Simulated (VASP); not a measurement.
# HfSiO4 (I4_1/amd) in VASP: a series of runs

Runs on HfSiO4. Level: PBE+U. Tasks: single point.

All numbers are computed with VASP 6.6.1; they aren't measurements. Logs are shortened: lines on timing, memory, paths and dates and some standing lists are left out, and cuts for length are marked.

## (1) The cell of the first run

Symmetry: I4_1/amd, No. 141, tetragonal system. Conventional cell: a = 6.572 Å, b = 6.572 Å, c = 5.963 Å, α = 90.00°, β = 90.00°, γ = 90.00°. Within 2.8 Å of Hf (site symmetry -4m2) lie 8 O at 2.11 to 2.26 Å. Si (site symmetry -4m2) has 4 O at 1.62 Å within 2.2 Å. O (site symmetry m) has 1 Si at 1.62 Å and 2 Hf at 2.11 to 2.26 Å within 2.3 Å.

## (2) Single point, PBE+U

Contents of INCAR:

```
PREC = Accurate ; ENCUT = 520
EDIFF = 1E-7 ; ISMEAR = 0
SIGMA = 0.01 ; LREAL = F
LASPH = T ; NELM = 150
ALGO = Normal ; ISIF = 2
LWAVE = F ; LCHARG = T
LMAXMIX = 4 ; LDAU = T
LDAUTYPE = 2 ; LDAUL = 2 -1 -1
LDAUU = 2 0 0 ; LDAUJ = 0 0 0
LDAUPRINT = 1 ; GGA = PE
LVHAR = T ; NBANDS = 50
KPAR = 2
```

Contents of KPOINTS:

```
regular mesh
0
Gamma
  4 4 4
```

Contents of POSCAR:

```
HfSiO4
1.0
   -3.2862500000      3.2862500000      2.9816000000
    3.2862500000     -3.2862500000      2.9816000000
    3.2862500000      3.2862500000     -2.9816000000
Hf Si O
2 2 8
Direct
    0.7500000000      0.2500000000      0.5000000000
    0.0000000000      0.0000000000      0.0000000000
    0.2500000000      0.7500000000      0.5000000000
    0.5000000000      0.5000000000      0.0000000000
    0.1353000000      0.3198000000      0.8155000000
    0.0698000000      0.7543000000      0.6845000000
    0.5043000000      0.3198000000      0.1845000000
    0.0698000000      0.3853000000      0.3155000000
    0.6147000000      0.9302000000      0.6845000000
    0.6802000000      0.8647000000      0.1845000000
    0.2457000000      0.9302000000      0.3155000000
    0.6802000000      0.4957000000      0.8155000000
```

Potentials or basis: VASP PAW PBE potentials, release 64 (Hf_pv, Si, O).

On the command line:

```sh
cat potpaw_PBE.64/Hf_pv/POTCAR potpaw_PBE.64/Si/POTCAR potpaw_PBE.64/O/POTCAR > POTCAR
mpirun -np 2 vasp_std > vasp.out
```

OUTCAR:

```text
PREC = Accurate
   ENCUT = 520
   EDIFF = 1E-7
   ISMEAR = 0
   LREAL = F
   LASPH = T
   NELM = 150
   ISIF = 2
   GGA = PE

 ion  position               nearest neighbor table
   1  0.750  0.250  0.500-   5 2.11   7 2.11  10 2.11  12 2.11   9 2.26   6 2.26   8 2.26  11 2.26
                             3 2.98   3 2.98   2 3.61   2 3.61   2 3.61   2 3.61
   2  0.000  0.000  0.000-   6 2.11   8 2.11   9 2.11  11 2.11   7 2.26  10 2.26   5 2.26  12 2.26
                             4 2.98   4 2.98   1 3.61   1 3.61   1 3.61   1 3.61
   3  0.250  0.750  0.500-   6 1.62   8 1.62   9 1.62  11 1.62   1 2.98   1 2.98
   4  0.500  0.500  0.000-   5 1.62   7 1.62  10 1.62  12 1.62   2 2.98   2 2.98
   5  0.135  0.320  0.816-   4 1.62   1 2.11   2 2.26
   6  0.070  0.754  0.684-   3 1.62   2 2.11   1 2.26
   7  0.504  0.320  0.184-   4 1.62   1 2.11   2 2.26
   8  0.070  0.385  0.316-   3 1.62   2 2.11   1 2.26
   9  0.615  0.930  0.684-   3 1.62   2 2.11   1 2.26
  10  0.680  0.865  0.184-   4 1.62   1 2.11   2 2.26
  11  0.246  0.930  0.316-   3 1.62   2 2.11   1 2.26
  12  0.680  0.496  0.816-   4 1.62   1 2.11   2 2.26

  LATTYP: Found a body centered tetragonal cell.
 ALAT       =     6.5725000000
 C/A-ratio  =     0.9072955496

  Lattice vectors:

 A1 = (  -3.2862500000,   3.2862500000,   2.9816000000)
 A2 = (   3.2862500000,  -3.2862500000,   2.9816000000)
 A3 = (   3.2862500000,   3.2862500000,  -2.9816000000)

Analysis of symmetry for initial positions (statically):
=====================================================================
 Subroutine PRICEL returns:
 Original cell was already a primitive cell.

 Routine SETGRP: Setting up the symmetry group for a
 body centered tetragonal supercell.

 Subroutine GETGRP returns: Found 16 space group operations
 (whereof  8 operations were pure point group operations)
 out of a pool of 16 trial point group operations.

The static configuration has the point symmetry D_2d.
 The point group associated with its full space group is D_4h.
[... 221 lines left out ...]
  o =  0.0765  v =  0.0000  0.0000  0.0000  0.0000  0.0000  1.0000  0.0000  0.0000  0.0000  0.0000      0.0000  0.0000  0.0000  0.0000  0.0000  0.0000  0.0000  0.0000  0.0000  0.0000
  o =  0.1251  v =  0.0000  0.5730  0.0000  0.8196 -0.0000  0.0000  0.0000  0.0000  0.0000  0.0000      0.0000  0.0000  0.0000  0.0000  0.0000  0.0000  0.0000  0.0000  0.0000  0.0000
  o =  0.1251  v =  0.0000  0.0000  0.0000  0.0000  0.0000  0.0000  0.5730  0.0000  0.8196 -0.0000      0.0000  0.0000  0.0000  0.0000  0.0000  0.0000  0.0000  0.0000  0.0000  0.0000
  o =  0.1251  v =  0.0000 -0.8196 -0.0000  0.5730 -0.0000  0.0000  0.0000  0.0000  0.0000  0.0000      0.0000  0.0000  0.0000  0.0000  0.0000  0.0000  0.0000  0.0000  0.0000  0.0000
  o =  0.1251  v =  0.0000  0.0000  0.0000  0.0000  0.0000  0.0000 -0.8196 -0.0000  0.5730 -0.0000      0.0000  0.0000  0.0000  0.0000  0.0000  0.0000  0.0000  0.0000  0.0000  0.0000
  o =  0.1450  v =  0.0000 -0.0000  1.0000  0.0000  0.0000  0.0000  0.0000  0.0000  0.0000  0.0000      0.0000  0.0000  0.0000  0.0000  0.0000  0.0000  0.0000  0.0000  0.0000  0.0000
  o =  0.1450  v =  0.0000  0.0000  0.0000  0.0000  0.0000  0.0000 -0.0000  1.0000  0.0000  0.0000      0.0000  0.0000  0.0000  0.0000  0.0000  0.0000  0.0000  0.0000  0.0000  0.0000
  o =  0.1946  v =  0.0000  0.0000  0.0000  0.0000  0.0000  0.0000 -0.0000 -0.0000  0.0000  1.0000      0.0000  0.0000  0.0000  0.0000  0.0000  0.0000  0.0000  0.0000  0.0000  0.0000
  o =  0.1946  v =  0.0000 -0.0000 -0.0000  0.0000  1.0000  0.0000  0.0000  0.0000  0.0000  0.0000      0.0000  0.0000  0.0000  0.0000  0.0000  0.0000  0.0000  0.0000  0.0000  0.0000

 number of electron      76.0000001 magnetization

 Free energy of the ion-electron system (eV)
  ---------------------------------------------------
  ext. energy  EPLUGINS =         0.00000000
  ---------------------------------------------------
  free energy    TOTEN  =      -106.26017144 eV

  energy without entropy =     -106.26017144  energy(sigma->0) =     -106.26017144

 E-fermi :   3.4487     XC(G=0): -11.0937

 val. band max:        3.3908985055   @ k =   0.0000   0.0000   0.0000
 cond. band min:       9.1312812126   @ k =   0.5000   0.5000   0.0000
 fundamental gap:      5.7403827071
 Fermi energy:         3.4486777667

 k-point     1 :       0.0000    0.0000    0.0000
  band No.  band energies     occupation
      1     -26.3035      2.00000
      2     -26.3035      2.00000
      3     -26.2360      2.00000
      4     -26.2260      2.00000
      5     -26.1318      2.00000
      6     -26.1318      2.00000
[... 678 lines left out ...]
     49      13.0845      0.00000
     50      13.0845      0.00000

------------------------ aborting loop because EDIFF is reached ----------------------------------------

  FORCE on cell =-STRESS in cart. coord.  units (eV):
  Direction    XX          YY          ZZ          XY          YZ          ZX
  --------------------------------------------------------------------------------------
  -------------------------------------------------------------------------------------
  Total        6.8559284      6.8559284      7.6453318      0.0000000      0.0000000      0.0000000
  in kB       85.2837493     85.2837493     95.1034668      0.0000000      0.0000000      0.0000000
  external PRESSURE =      88.5569885 kB  Pullay stress =       0.0000000 kB

 VOLUME and BASIS-vectors are now :
 -----------------------------------------------------------------------------
  energy-cutoff  :      520.00
  volume of cell :      128.80
      direct lattice vectors                 reciprocal lattice vectors
    -3.286250000  3.286250000  2.981600000     0.000000000  0.152149106  0.167695197
     3.286250000 -3.286250000  2.981600000     0.152149106  0.000000000  0.167695197
     3.286250000  3.286250000 -2.981600000     0.152149106  0.152149106  0.000000000

 POSITION                                       TOTAL-FORCE (eV/Angst)
 -----------------------------------------------------------------------------------
     -0.00000      3.28625      1.49080        -0.000000      0.000000     -0.000000
      0.00000      0.00000      0.00000        -0.000000      0.000000     -0.000000
      3.28625     -0.00000      1.49080        -0.000000      0.000000     -0.000000
      0.00000      0.00000      2.98160        -0.000000      0.000000     -0.000000
      3.28625      2.07362     -1.07457        -0.000000     -0.244926     -0.169218
      4.49888      0.00000      0.41623         0.244926      0.000000     -0.169218
      0.00000      1.21263      1.90703        -0.000000      0.244926     -0.169218
      2.07362      0.00000      0.41623        -0.244926      0.000000     -0.169218
      3.28625      1.21263      2.56537        -0.000000      0.244926      0.169218
      1.21263     -0.00000      4.05617         0.244926      0.000000      0.169218
      3.28625     -1.21263      2.56537        -0.000000     -0.244926      0.169218
      2.07362      3.28625      1.07457        -0.244926      0.000000      0.169218
 -----------------------------------------------------------------------------------
    total drift:                               -0.000000     -0.000000      0.000000

  FREE ENERGIE OF THE ION-ELECTRON SYSTEM (eV)
  ---------------------------------------------------
  free  energy   TOTEN  =      -106.2601714364 eV

  energy  without entropy=     -106.2601714364  energy(sigma->0) =     -106.26017144
```

OSZICAR:

```text
N       E                     dE             d eps       ncg     rms          rms(c)
DAV:   1     0.461053277838E+03    0.46105E+03   -0.42471E+04  1300   0.149E+03
DAV:   2    -0.951574408005E+02   -0.55621E+03   -0.54257E+03  1580   0.368E+02
DAV:   3    -0.123666280238E+03   -0.28509E+02   -0.28384E+02  1584   0.810E+01
DAV:   4    -0.124007457059E+03   -0.34118E+00   -0.34070E+00  1680   0.970E+00
DAV:   5    -0.124011854358E+03   -0.43973E-02   -0.43953E-02  1638   0.102E+00    0.722E+01
DAV:   6    -0.106396333877E+03    0.17616E+02   -0.68419E+01  1494   0.378E+01    0.591E+01
DAV:   7    -0.106286797034E+03    0.10954E+00   -0.36593E+00  1622   0.859E+00    0.422E+01
DAV:   8    -0.106321622908E+03   -0.34826E-01   -0.75809E-01  1630   0.493E+00    0.126E+01
DAV:   9    -0.106259798785E+03    0.61824E-01   -0.27670E-01  1514   0.263E+00    0.307E+00
DAV:  10    -0.106260103380E+03   -0.30460E-03   -0.12699E-02  1646   0.588E-01    0.439E-01
DAV:  11    -0.106260023877E+03    0.79503E-04   -0.10243E-03  1568   0.158E-01    0.285E-01
DAV:  12    -0.106260147787E+03   -0.12391E-03   -0.17181E-04  1548   0.637E-02    0.572E-02
DAV:  13    -0.106260171023E+03   -0.23236E-04   -0.21495E-05  1630   0.241E-02    0.564E-02
DAV:  14    -0.106260171223E+03   -0.19953E-06   -0.12563E-06  1620   0.572E-03    0.474E-03
DAV:  15    -0.106260171410E+03   -0.18729E-06   -0.30035E-07  1360   0.267E-03    0.277E-03
DAV:  16    -0.106260171436E+03   -0.26493E-07   -0.26793E-08   914   0.848E-04
   1 F= -.10626017E+03 E0= -.10626017E+03  d E =-.279622E-18
```

stdout:

```text
POSCAR found type information on POSCAR HfSiO
 POSCAR found :  3 types and      12 ions
 scaLAPACK will be used
 LDA part: xc-table for (Slater+PW92), standard interpolation
 POSCAR, INCAR and KPOINTS ok, starting setup
 FFT: planning ... GRIDC
 FFT: planning ... GRID_SOFT
 FFT: planning ... GRID
 WAVECAR not read
 entering main loop
```

Run time: 84 s. Hardware: 2 MPI ranks of Intel Xeon Platinum 8259CL at 2.50GHz (Skylake/Cascade Lake), shared host; peak memory 0.28 GiB.

What came out:

```yaml
Free_energy: -106.2602 eV
Pressure: 8.9 GPa
Largest_force: 0.298 eV/Å
Band_gap_on_the_k_mesh: 5.74 eV (least direct gap 6.19 eV)
```

Forces on the atoms (eV/Å):
```
Hf   0.000  0.000  0.000
Hf   0.000  0.000  0.000
Si   0.000  0.000  0.000
Si   0.000  0.000  0.000
O    0.000 -0.245 -0.169
O    0.245  0.000 -0.169
O    0.000  0.245 -0.169
O   -0.245  0.000 -0.169
O    0.000  0.245  0.169
O    0.245  0.000  0.169
O    0.000 -0.245  0.169
O   -0.245  0.000  0.169
```

Levels at points of the mesh, in eV from the valence-band top:
```
           k point  band 35  band 36  band 37  band 38  band 39  band 40  band 41  band 42
(0.00, 0.00, 0.00)    -0.60    -0.60    -0.56     0.00     6.21     6.21     6.41     6.56
(0.50, 0.00, 0.00)    -0.95    -0.83    -0.26    -0.20     6.05     6.14     6.84     7.08
(0.50, 0.50, 0.00)    -0.92    -0.92    -0.61    -0.61     5.74     5.74     6.79     6.79
(0.50, 0.50, 0.50)    -1.12    -1.12    -0.90    -0.90     6.61     6.61     6.84     6.84
```

Eigenvalues of the final occupation matrices:
| site | spin | trace | eigenvalues |
| --- | --- | --- | --- |
| site 1 d | 1 | 0.67 | 0.08 0.13 0.13 0.14 0.19 |
| site 1 d | 2 | 0.67 | 0.08 0.13 0.13 0.14 0.19 |
| site 2 d | 1 | 0.67 | 0.08 0.13 0.13 0.14 0.19 |
| site 2 d | 2 | 0.67 | 0.08 0.13 0.13 0.14 0.19 |

Caveat: the cell stands under pressure; spin-orbit coupling is left out, which moves the levels of the heavy elements. A k mesh can miss the band edges.

## (3) Single point, PBE+U

Contents of INCAR:

```
  PREC = Accurate
  ENCUT = 520
  EDIFF = 1E-6
  ISMEAR = 0
  SIGMA = 0.01
  LREAL = False
  LASPH = True
  NELM = 150
  ALGO = Normal
  ISIF = 2
  LWAVE = False
  LCHARG = False
  LMAXMIX = 4
  LDAU = True
  LDAUTYPE = 2
  LDAUL = 2 -1 -1
  LDAUU = 4 0 0
  LDAUJ = 0 0 0
  LDAUPRINT = 1
  GGA = PE
  NBANDS = 50
  KPAR = 2
```

Contents of KPOINTS:

```
Automatic mesh
0
Gamma
  4 4 4
```

POSCAR is that of step 2.

Potentials or basis: VASP PAW PBE potentials, release 64 (Hf_pv, Si, O).

On the command line:

```sh
cat potpaw_PBE.64/Hf_pv/POTCAR potpaw_PBE.64/Si/POTCAR potpaw_PBE.64/O/POTCAR > POTCAR
mpirun -np 2 vasp_std > vasp.out
```

Run time: 51 s. Hardware: 2 MPI ranks of Intel Xeon Platinum 8259CL at 2.50GHz (Skylake/Cascade Lake), shared host; peak memory 0.28 GiB.

The run converged. Its results:

```yaml
Free_energy: -104.0362 eV
Pressure: 12.0 GPa
Largest_force: 0.078 eV/Å
Band_gap_on_the_k_mesh: 6.07 eV (least direct gap 6.17 eV)
```

Forces on the atoms (eV/Å):
```
Hf   0.000  0.000  0.000
Hf   0.000  0.000  0.000
Si   0.000  0.000  0.000
Si   0.000  0.000  0.000
O    0.000 -0.078  0.002
O    0.078  0.000  0.002
O    0.000  0.078  0.002
O   -0.078  0.000  0.002
O    0.000  0.078 -0.002
O    0.078  0.000 -0.002
O    0.000 -0.078 -0.002
O   -0.078  0.000 -0.002
```

Stress tensor (GPa, compression positive):
```
11.72  0.00  0.00
 0.00 11.72  0.00
 0.00  0.00 12.52
```

Levels at points of the mesh, in eV from the valence-band top:
| k point | band 35 | band 36 | band 37 | band 38 | band 39 | band 40 | band 41 | band 42 |
| --- | --- | --- | --- | --- | --- | --- | --- | --- |
| (0.00, 0.00, 0.00) | -0.62 | -0.62 | -0.57 | 0.00 | 6.17 | 6.66 | 6.77 | 6.90 |
| (0.50, 0.00, 0.00) | -0.94 | -0.83 | -0.26 | -0.21 | 6.45 | 6.47 | 7.12 | 7.38 |
| (0.50, 0.50, 0.00) | -0.92 | -0.92 | -0.61 | -0.61 | 6.07 | 6.07 | 7.08 | 7.08 |
| (0.50, 0.50, 0.50) | -1.13 | -1.13 | -0.93 | -0.93 | 6.99 | 6.99 | 7.04 | 7.04 |

Eigenvalues of the final occupation matrices:
| site | spin | trace | eigenvalues |
| --- | --- | --- | --- |
| site 1 d | 1 | 0.63 | 0.07 0.12 0.12 0.14 0.19 |
| site 1 d | 2 | 0.63 | 0.07 0.12 0.12 0.14 0.19 |
| site 2 d | 1 | 0.63 | 0.07 0.12 0.12 0.14 0.19 |
| site 2 d | 2 | 0.63 | 0.07 0.12 0.12 0.14 0.19 |

Caveat: the cell stands under pressure; spin-orbit coupling is left out, which moves the levels of the heavy elements.
